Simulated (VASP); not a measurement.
The cell holds one Mo (bcc) (100) slab, with vacuum along c, ions free to move until forces fall under 0.03 eV/Å, no reconstruction beyond this cell, dipole correction on.

```yaml
crystal:
  lattice:
    - [3.15564, 0.00000, 0.00000]
    - [0.00000, 3.15564, 0.00000]
    - [0.00000, 0.00000, 24.49377]
  atoms:
    - { symbol: Mo, position: [0.50000, 0.00000, 0.34558] }
    - { symbol: Mo, position: [0.00000, 0.50000, 0.40125] }
    - { symbol: Mo, position: [0.50000, 0.00000, 0.46958] }
    - { symbol: Mo, position: [0.00000, 0.50000, 0.53042] }
    - { symbol: Mo, position: [0.50000, 0.00000, 0.59875] }
    - { symbol: Mo, position: [0.00000, 0.50000, 0.65442] }
```

These are r2SCAN meta-GGA, VASP's PBE PAW potentials (set 64) (plane waves; VASP) values and carry that method's errors. Numerical set-up: 400 eV cut-off, 9×9×1 Γ-centred mesh, first-order Methfessel-Paxton smearing of 0.10 eV, potentials Mo_sv.

Slab and bulk use different k-meshes, so the surface energy is good to a few per cent at best.

The surface energy comes out as 3.39 J/m^2, the work function is 3.70 eV and the band gap (on the k-mesh) is none (metal, semimetal or under 0.01 eV).

Measured: work function 4.45 eV (computed value off by -0.75 eV), as given by Richard Tran et al., Surface Science (2019), arXiv:1902.07811.

The cell is a thin slab with vacuum, built from Mo (bcc): (100) face.
